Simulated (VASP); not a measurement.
# Vibrations of LaS at several levels of theory, part 2 of 2

Aim: the vibrations of LaS at the zone centre, at several levels of theory. The starting structure is a measured crystal structure from the Crystallography Open Database.

VASP 6.6.1.

Results so far: LDA T1u 275.8 cm⁻¹; LDA at the measured cell T1u 254.1 cm⁻¹.

## Step 4: Modes with PBEsol

Level of this step: PBEsol; plane waves and PAW (La, S) (VASP).

PBEsol restores the gradient expansion of exchange and is tuned for the cells of solids. The cell comes from a relaxation at this level, not shown (48.86 Å³).

Contents of INCAR:

```
SYSTEM = LaS
PREC = Accurate
ENCUT = 450
EDIFF = 1E-08
NELM = 100
ISMEAR = 1
SIGMA = 0.15
LREAL = .FALSE.
ALGO = Normal
GGA = PS
NBANDS = 14
LORBIT = 11
LWAVE = .FALSE.
LCHARG = .FALSE.
KPAR = 2
IBRION = 8
ISIF = 2
```

Contents of POSCAR:

```
LaS
1.0
    0.0000000000      2.9015519178      2.9015519178
    2.9015519178      0.0000000000      2.9015519178
    2.9015519178      2.9015519178      0.0000000000
La S
1 1
Direct
    0.0000000000      0.0000000000      0.0000000000
    0.5000000000      0.5000000000      0.5000000000
```

Contents of KPOINTS:

```
Automatic mesh
0
Gamma
10 10 10
0 0 0
```

Potentials, in the order of the species: La and S (PBE family, release 64).

Run with:

```bash
mpirun -np 2 vasp_std
```

Output:

```text
[banner, memory and clock lines left out]
running    2 mpi-ranks, on    1 nodes
[...]
|                                                                             |
|               ----> ADVICE to this user running VASP <----                  |
|                                                                             |
|     You enforced a specific xc type in the INCAR file but a different       |
|     [... a line on the potential file left out ...]
|     I HOPE YOU KNOW WHAT YOU ARE DOING!                                     |
|                                                                             |

 LDA part: xc-table for (Slater+PW92), standard interpolation
 POSCAR, INCAR and KPOINTS ok, starting setup
[...]
entering main loop
       N       E                     dE             d eps       ncg     rms          rms(c)
DAV:   1     0.135873134579E+03    0.13587E+03   -0.55549E+03  1324   0.141E+03
DAV:   2     0.872805043851E+00   -0.13500E+03   -0.12842E+03  1724   0.227E+02
[...]
RMM:  31    -0.258815295944E+00   -0.77031E-08   -0.12843E-07  7289   0.255E-03    0.267E-06
RMM:  32    -0.258815325973E+00   -0.30029E-07   -0.10196E-07  7323   0.255E-03    0.210E-06
RMM:  33    -0.258815333752E+00   -0.77796E-08   -0.75020E-08  7301   0.254E-03    0.267E-06
 first order change of Fermi-energy  -0.16853E-03
 force on displaced ion       1 direction 1 :  -6.940   0.000   0.000
 Linear response progress:
  Degree of freedom:   2/  2
       N       E                     dE             d eps       ncg     rms          rms(c)
RMM:   1    -0.118271341812E+00   -0.11827E+00   -0.85931E-02  7184   0.192E+00
RMM:   2    -0.106730572860E+00    0.11541E-01   -0.82834E-03  4898   0.860E-01    0.988E-02
RMM:   3    -0.107637206941E+00   -0.90663E-03   -0.19914E-03  6192   0.241E-01    0.400E-02
RMM:   4    -0.108264382977E+00   -0.62718E-03   -0.58705E-04  6142   0.131E-01    0.137E-02
[...]
RMM:  19    -0.108342800565E+00   -0.13101E-07   -0.87274E-07  6934   0.163E-03    0.104E-05
RMM:  20    -0.108342810447E+00   -0.98829E-08   -0.71495E-07  6977   0.162E-03    0.947E-06
RMM:  21    -0.108342816799E+00   -0.63515E-08   -0.67842E-07  6972   0.161E-03    0.895E-06
 first order change of Fermi-energy  -0.79152E-05
 force on displaced ion       2 direction 1 :  -6.904   0.000   0.000
 Linear response finished
```

Wall time 4.7 min (2 MPI ranks of AMD EPYC 7R43, shared host); peak memory 0.57 GiB.

OUTCAR, selected parts (step 4):

```text
  Total       -0.0021220     -0.0021220     -0.0021220      0.0000000      0.0000000      0.0000000
  in kB       -0.0695874     -0.0695874     -0.0695874      0.0000000      0.0000000      0.0000000
  external PRESSURE =      -0.0695874 kB  Pullay stress =       0.0000000 kB

 POSITION                                       TOTAL-FORCE (eV/Angst)
 -----------------------------------------------------------------------------------
      0.00000      0.00000      0.00000         0.000000      0.000000     -0.000000
      2.90155      2.90155      2.90155        -0.000000     -0.000000      0.000000
 -----------------------------------------------------------------------------------
    total drift:                                0.000000      0.000000      0.000000

[... 1 part as in an earlier step ...]

[... 1 further part left out ...]
```

With PBEsol the mode is T1u 268.6 cm⁻¹, -7.2 cm⁻¹ from LDA.

## Step 5: Modes with PBE

PBE, the usual starting point, adds the gradient of the density. The cell comes from a relaxation at this level, not shown (50.76 Å³).

INCAR, as its differences from that of step 4:

```diff
@@ -9,3 +9,3 @@
 ALGO = Normal
-GGA = PS
+GGA = PE
 NBANDS = 14
```

Contents of POSCAR:

```
LaS
1.0
    0.0000000000      2.9387241936      2.9387241936
    2.9387241936      0.0000000000      2.9387241936
    2.9387241936      2.9387241936      0.0000000000
La S
1 1
Direct
    0.0000000000      0.0000000000      0.0000000000
    0.5000000000      0.5000000000      0.5000000000
```

KPOINTS is that of step 4.

Run with:

```bash
mpirun -np 2 vasp_std
```

Output:

```text
[banner, memory and clock lines left out]
running    2 mpi-ranks, on    1 nodes
[...]
LDA part: xc-table for (Slater+PW92), standard interpolation
 POSCAR, INCAR and KPOINTS ok, starting setup
[...]
entering main loop
       N       E                     dE             d eps       ncg     rms          rms(c)
DAV:   1     0.144860004877E+03    0.14486E+03   -0.55052E+03  1316   0.138E+03
DAV:   2     0.404560535528E+01   -0.14081E+03   -0.13329E+03  1740   0.226E+02
DAV:   3    -0.124613205092E+02   -0.16507E+02   -0.15993E+02  1954   0.111E+02
DAV:   4    -0.134696717729E+02   -0.10084E+01   -0.80092E+00  2408   0.204E+01
[...]
DAV:  15    -0.133443813422E+02   -0.14386E-07   -0.11453E-08  1546   0.951E-04    0.814E-04
DAV:  16    -0.133443813585E+02   -0.16280E-07   -0.14246E-08  1446   0.165E-03    0.152E-04
DAV:  17    -0.133443813529E+02    0.55882E-08   -0.51537E-09  1354   0.674E-04
   1 F= -.13344381E+02 E0= -.13344810E+02  d E =0.128675E-02
 Linear response reoptimize wavefunctions to high precision
[...]
RMM:  35    -0.259562403233E+00    0.12096E-08   -0.12682E-07  7260   0.206E-03    0.802E-07
RMM:  36    -0.259562415654E+00   -0.12421E-07   -0.10454E-07  7378   0.205E-03    0.777E-07
RMM:  37    -0.259562416954E+00   -0.13003E-08   -0.96351E-08  7207   0.205E-03    0.114E-06
 first order change of Fermi-energy  -0.18870E-03
 force on displaced ion       1 direction 1 :  -6.006   0.000   0.000
 Linear response progress:
  Degree of freedom:   2/  2
       N       E                     dE             d eps       ncg     rms          rms(c)
RMM:   1    -0.118826413195E+00   -0.11883E+00   -0.80563E-02  7142   0.187E+00
RMM:   2    -0.107423116840E+00    0.11403E-01   -0.86026E-03  4975   0.850E-01    0.989E-02
RMM:   3    -0.108409972719E+00   -0.98686E-03   -0.21513E-03  6153   0.241E-01    0.408E-02
RMM:   4    -0.109147910830E+00   -0.73794E-03   -0.64555E-04  6170   0.135E-01    0.146E-02
[...]
RMM:  25    -0.109249454755E+00   -0.54148E-09   -0.21988E-07  6707   0.110E-03    0.210E-06
RMM:  26    -0.109249455394E+00   -0.63903E-09   -0.21113E-07  6673   0.110E-03    0.211E-06
RMM:  27    -0.109249455314E+00    0.80875E-10   -0.22987E-07  6687   0.110E-03    0.226E-06
 first order change of Fermi-energy   0.17948E-04
 force on displaced ion       2 direction 1 :  -6.122   0.000   0.000
 Linear response finished
```

The job ended after 7.4 min (2 MPI ranks; peak memory 0.53 GiB).

Parts of OUTCAR (step 5):

```text
  Total        0.0005057      0.0005057      0.0005057      0.0000000     -0.0000000      0.0000000
  in kB        0.0159623      0.0159623      0.0159623      0.0000000     -0.0000000      0.0000000
  external PRESSURE =       0.0159623 kB  Pullay stress =       0.0000000 kB

 POSITION                                       TOTAL-FORCE (eV/Angst)
 -----------------------------------------------------------------------------------
      0.00000      0.00000      0.00000        -0.000000     -0.000000     -0.000000
      2.93872      2.93872      2.93872         0.000000      0.000000      0.000000
 -----------------------------------------------------------------------------------
    total drift:                               -0.000000      0.000000      0.000000

[... 1 part as in an earlier step ...]

[... 1 further part left out ...]
```

With PBE the mode is T1u 252.3 cm⁻¹, -23.5 cm⁻¹ from LDA.

## Step 6: Modes with PBEsol + D3(BJ)

D3 with Becke-Johnson damping keeps a finite attraction at short range. The cell comes from a relaxation at this level, not shown (47.24 Å³).

INCAR, as its differences from that of step 5:

```diff
@@ -9,3 +9,4 @@
 ALGO = Normal
-GGA = PE
+GGA = PS
+IVDW = 12
 NBANDS = 14
@@ -15,3 +16,6 @@
 KPAR = 2
-IBRION = 8
+IBRION = 6
+NFREE = 2
+POTIM = 0.015
+NSW = 1
 ISIF = 2
```

Contents of POSCAR:

```
LaS
1.0
    0.0000000000      2.8692645474      2.8692645474
    2.8692645474      0.0000000000      2.8692645474
    2.8692645474      2.8692645474      0.0000000000
La S
1 1
Direct
    0.0000000000      0.0000000000      0.0000000000
    0.5000000000      0.5000000000      0.5000000000
```

KPOINTS is that of step 5.

Run with:

```bash
mpirun -np 2 vasp_std
```

Output:

```text
[banner, memory and clock lines left out]
running    2 mpi-ranks, on    1 nodes
[...]
[... a notice as in an earlier step ...]

 LDA part: xc-table for (Slater+PW92), standard interpolation
 POSCAR, INCAR and KPOINTS ok, starting setup
[...]
entering main loop
       N       E                     dE             d eps       ncg     rms          rms(c)
DAV:   1     0.135166965053E+03    0.13517E+03   -0.56428E+03  1348   0.146E+03
DAV:   2     0.168119275629E+01   -0.13349E+03   -0.12600E+03  1724   0.231E+02
DAV:   3    -0.135041196089E+02   -0.15185E+02   -0.14682E+02  2038   0.107E+02
DAV:   4    -0.142966367810E+02   -0.79252E+00   -0.73470E+00  2282   0.205E+01
[...]
DAV:  17    -0.141804169346E+02    0.58066E-07   -0.18463E-07  2318   0.255E-03    0.596E-04
DAV:  18    -0.141804169195E+02    0.15120E-07   -0.12291E-08  1678   0.766E-04    0.365E-04
DAV:  19    -0.141804169132E+02    0.62835E-08   -0.13767E-09  1228   0.465E-04
   1 F= -.15098151E+02 E0= -.15098787E+02  d E =0.190958E-02
[... from here on, the cycles between the ionic steps are left out ...]
   2 F= -.15097273E+02 E0= -.15097908E+02  d E =0.190636E-02
   3 F= -.15097273E+02 E0= -.15097908E+02  d E =0.190637E-02
   4 F= -.15097278E+02 E0= -.15097913E+02  d E =0.190637E-02
   5 F= -.15097278E+02 E0= -.15097913E+02  d E =0.190636E-02
 Finite differences progress:
  Degree of freedom:   2/  2
  Displacement:        2/  2
  Total:               4/  4
```

The job ended after 2.1 min (2 MPI ranks; peak memory 0.45 GiB).

From OUTCAR (step 6):

```text
 Edisp (eV)   -0.91773

 Edisp (eV)   -0.91773

  Total       0.00757     0.00032     0.00032    -0.00000     0.00000     0.00000
  in kB       0.25663     0.01081     0.01081    -0.00000     0.00000     0.00000
  external pressure =        0.09 kB  Pullay stress =        0.00 kB

 POSITION                                       TOTAL-FORCE (eV/Angst)
 -----------------------------------------------------------------------------------
      0.00000      0.00000      0.00000        -0.116338      0.000000      0.000000
      2.85426      2.86926      2.86926         0.116338      0.000000      0.000000
 -----------------------------------------------------------------------------------
    total drift:                                0.000176      0.000000      0.000000

  FREE ENERGIE OF THE ION-ELECTRON SYSTEM (eV)
  ---------------------------------------------------
  free  energy   TOTEN  =       -15.0972779604 eV

  energy  without entropy=      -15.0991843206  energy(sigma->0) =      -15.09791341

[... 1 part as in an earlier step ...]

[... 2 further parts left out ...]
[key lines of the parts left out:]
E-fermi :   9.3833
```

The last energy, forces and stress in OUTCAR belong to the last displaced cell, not to that of POSCAR.

With PBEsol + D3(BJ) the mode is T1u 284.6 cm⁻¹, +8.8 cm⁻¹ from LDA.

## Step 7: Modes with r2SCAN

r2SCAN adds the kinetic-energy density, costs more than a GGA and is run with LASPH. The cell comes from a relaxation at this level, not shown (50.90 Å³).

INCAR, as its differences from that of step 6:

```diff
@@ -9,4 +9,4 @@
 ALGO = Normal
-GGA = PS
-IVDW = 12
+METAGGA = R2SCAN
+LASPH = .TRUE.
 NBANDS = 14
```

Contents of POSCAR:

```
LaS
1.0
    0.0000000000      2.9413704519      2.9413704519
    2.9413704519      0.0000000000      2.9413704519
    2.9413704519      2.9413704519      0.0000000000
La S
1 1
Direct
    0.0000000000      0.0000000000      0.0000000000
    0.5000000000      0.5000000000      0.5000000000
```

KPOINTS is that of step 6.

Run with:

```bash
mpirun -np 2 vasp_std
```

Output:

```text
[banner, memory and clock lines left out]
running    2 mpi-ranks, on    1 nodes
[...]
[... a notice as in an earlier step ...]

 LDA part: xc-table for (None), standard interpolation
 POSCAR, INCAR and KPOINTS ok, starting setup
[...]
entering main loop
       N       E                     dE             d eps       ncg     rms          rms(c)
DAV:   1     0.115252868821E+03    0.11525E+03   -0.57465E+03  1316   0.145E+03
DAV:   2    -0.311949331731E+02   -0.14645E+03   -0.14044E+03  1812   0.239E+02
DAV:   3    -0.464175101181E+02   -0.15223E+02   -0.14625E+02  2072   0.109E+02
DAV:   4    -0.471651768605E+02   -0.74767E+00   -0.71829E+00  2358   0.201E+01
[...]
DAV:  16    -0.426297241237E+02    0.54418E-07   -0.70151E-07  2254   0.827E-03    0.811E-04
DAV:  17    -0.426297241614E+02   -0.37709E-07   -0.69347E-08  2152   0.185E-03    0.503E-04
DAV:  18    -0.426297241650E+02   -0.35354E-08   -0.22232E-08  1828   0.122E-03
   1 F= -.42629724E+02 E0= -.42630303E+02  d E =0.173670E-02
[... from here on, the cycles between the ionic steps are left out ...]
   2 F= -.42628956E+02 E0= -.42629537E+02  d E =0.174201E-02
   3 F= -.42628963E+02 E0= -.42629543E+02  d E =0.174024E-02
   4 F= -.42629002E+02 E0= -.42629580E+02  d E =0.173412E-02
   5 F= -.42629002E+02 E0= -.42629580E+02  d E =0.173412E-02
 Finite differences progress:
  Degree of freedom:   2/  2
  Displacement:        2/  2
  Total:               4/  4
```

Wall time 16 min (2 MPI ranks); peak memory 0.46 GiB.

OUTCAR, selected parts (step 7):

```text
  Total        0.0059263      0.0001294      0.0001294      0.0000000      0.0000000      0.0000000
  in kB        0.1865593      0.0040737      0.0040737      0.0000000      0.0000000      0.0000000
  external PRESSURE =       0.0649022 kB  Pullay stress =       0.0000000 kB

 POSITION                                       TOTAL-FORCE (eV/Angst)
 -----------------------------------------------------------------------------------
      0.00000      0.00000      0.00000        -0.095974      0.000000      0.000000
      2.92637      2.94137      2.94137         0.095974      0.000000      0.000000
 -----------------------------------------------------------------------------------
    total drift:                                0.000639      0.000000      0.000000

  FREE ENERGIE OF THE ION-ELECTRON SYSTEM (eV)
  ---------------------------------------------------
  free  energy   TOTEN  =       -42.6290017692 eV

  energy  without entropy=      -42.6307358909  energy(sigma->0) =      -42.62957981

[... 1 part as in an earlier step ...]

[... 2 further parts left out ...]
[key lines of the parts left out:]
E-fermi :   9.0543
```

With r2SCAN the mode is T1u 257.4 cm⁻¹, -18.4 cm⁻¹ from LDA.

## Step 8: Modes with r2SCAN + rVV10

rVV10 adds a nonlocal correlation energy for dispersion. The cell comes from a relaxation at this level, not shown (50.44 Å³).

INCAR, as its differences from that of step 7:

```diff
@@ -10,2 +10,6 @@
 METAGGA = R2SCAN
+LUSE_VDW = .TRUE.
+IVDW_NL = 2
+BPARAM = 11.95
+CPARAM = 0.0093
 LASPH = .TRUE.
```

Contents of POSCAR:

```
LaS
1.0
    0.0000000000      2.9326061672      2.9326061672
    2.9326061672      0.0000000000      2.9326061672
    2.9326061672      2.9326061672      0.0000000000
La S
1 1
Direct
    0.0000000000      0.0000000000      0.0000000000
    0.5000000000      0.5000000000      0.5000000000
```

KPOINTS is that of step 7.

Run with:

```bash
mpirun -np 2 vasp_std
```

Output:

```text
[banner, memory and clock lines left out]
running    2 mpi-ranks, on    1 nodes
[...]
|                                                                             |
|               ----> ADVICE to this user running VASP <----                  |
|                                                                             |
|     You have switched on vdW-DFT.                                           |
|     This routine was written and supplied by Jiri Klimes. We recommend      |
|     that you carefully read and cite the following publications:            |
|       J. Klimes, D.R. Bowler, A. Michelides                                 |
|          J. Phys.: Cond Matt. 22 022201 (2010)                              |
|       J. Klimes, D.R. Bowler, A. Michelides                                 |
|          Phys. Rev. B. 83, 195131 (2011)                                    |
|     and references therein.                                                 |
|                                                                             |

[...]
Total rVV10 correction in eV:      0.2901498    17.8714879
Total rVV10 correction in eV:      0.2901498    17.8714879
DAV:  21    -0.423377946076E+02   -0.60379E-07   -0.13293E-09  1300   0.646E-04    0.409E-05
Total rVV10 correction in eV:      0.2901498    17.8714879
Total rVV10 correction in eV:      0.2901498    17.8714879
DAV:  22    -0.423377945934E+02    0.14265E-07   -0.54211E-10  1264   0.405E-04    0.124E-05
Total rVV10 correction in eV:      0.2901497    17.8714879
Total rVV10 correction in eV:      0.2901497    17.8714879
DAV:  23    -0.423377945883E+02    0.50761E-08   -0.39631E-10  1222   0.326E-04
Total rVV10 correction in eV:      0.2901498    17.8714879
Total rVV10 correction in eV:      0.2901498    17.8714879
Total rVV10 correction in eV:      0.2901497    17.8714879
Total rVV10 correction in eV:      0.2901497    17.8714879
   1 F= -.42337795E+02 E0= -.42338404E+02  d E =0.182905E-02
[... from here on, the cycles between the ionic steps are left out ...]
   2 F= -.42336871E+02 E0= -.42337482E+02  d E =0.183343E-02
   3 F= -.42336871E+02 E0= -.42337482E+02  d E =0.183342E-02
   4 F= -.42337050E+02 E0= -.42337660E+02  d E =0.182926E-02
   5 F= -.42337050E+02 E0= -.42337660E+02  d E =0.182927E-02
 Finite differences progress:
  Degree of freedom:   2/  2
  Displacement:        2/  2
  Total:               4/  4
```

Run time: 15 min. Hardware: 2 MPI ranks; peak memory 0.65 GiB.

Parts of OUTCAR (step 8):

```text
  Total        0.0063618      0.0003559      0.0003559     -0.0000000     -0.0000000      0.0000000
  in kB        0.2020703      0.0113059      0.0113059     -0.0000000     -0.0000000      0.0000000
  external PRESSURE =       0.0748941 kB  Pullay stress =       0.0000000 kB

 POSITION                                       TOTAL-FORCE (eV/Angst)
 -----------------------------------------------------------------------------------
      0.00000      0.00000      0.00000        -0.100087      0.000000      0.000000
      2.91761      2.93261      2.93261         0.100087      0.000000      0.000000
 -----------------------------------------------------------------------------------
    total drift:                                0.000742     -0.000000     -0.000000

  FREE ENERGIE OF THE ION-ELECTRON SYSTEM (eV)
  ---------------------------------------------------
  free  energy   TOTEN  =       -42.3370501943 eV

  energy  without entropy=      -42.3388794605  energy(sigma->0) =      -42.33765995

[... 1 part as in an earlier step ...]

[... 2 further parts left out ...]
[key lines of the parts left out:]
E-fermi :   9.1116
```

With r2SCAN + rVV10 the mode is T1u 264.1 cm⁻¹, -11.7 cm⁻¹ from LDA.

## Step 9: The runs compared

```
                     run    T1u                method  core minutes
                     LDA  275.8   perturbation theory          10.2
LDA at the measured cell  254.1   perturbation theory          12.1
                  PBEsol  268.6   perturbation theory          9.37
                     PBE  252.3   perturbation theory          14.9
         PBEsol + D3(BJ)  284.6  finite displacements           4.3
                  r2SCAN  257.4  finite displacements          31.0
          r2SCAN + rVV10  264.1  finite displacements          30.3
```

Modes are in cm⁻¹, degenerate ones as one, matched between runs by symmetry and order. A number in brackets counts the listed modes of one symmetry from the lowest. The symmetry labels come from an automatic analysis and can be wrong where levels nearly coincide. Core minutes are wall time times ranks of the run shown, on a shared host.

## Step 10: Results

```json
{
  "T1u, LDA": "275.8 cm⁻¹",
  "T1u, LDA at the measured cell": "254.1 cm⁻¹",
  "T1u, PBEsol": "268.6 cm⁻¹",
  "T1u, PBE": "252.3 cm⁻¹",
  "T1u, PBEsol + D3(BJ)": "284.6 cm⁻¹",
  "T1u, r2SCAN": "257.4 cm⁻¹",
  "T1u, r2SCAN + rVV10": "264.1 cm⁻¹"
}
```

**Reading.** Among the runs matched mode by mode, on the cells relaxed at each level, the T1u mode of LaS lies between 252 cm⁻¹ (PBE) and 285 cm⁻¹ (PBEsol + D3(BJ)). Taking the measured cell, +4.6 % in volume, instead of the one relaxed with LDA moves T1u by -21.7 cm⁻¹. Some levels use perturbation theory and the others finite displacements, so their times can't be compared. LASPH is on in some of these runs and off in others, which adds a little to the differences. These runs have no gap, or one under 0.08 eV; such runs hang more on mesh and smearing. The translations, which should lie at zero, come out at up to 2.3 cm⁻¹ with r2SCAN; the modes of such a run are uncertain by as much or more. A dispersion term summed over pairs of atoms is doubtful in a bulk metal. The frequencies are harmonic. Further runs on this material are not shown.

[Lines on the potential files, build, host, timing and source positions are cut from VASP's logs without a mark.]

[Logs are printed without paths, hosts, clocks, repeated set-up lines and the standing remarks that a program may print on its own settings, such as how far it seeks lower states.]

[Hosts, paths, dates, database ids (printed as entryN), source tags and the programs' standing remarks are cut or masked in the printed files.]
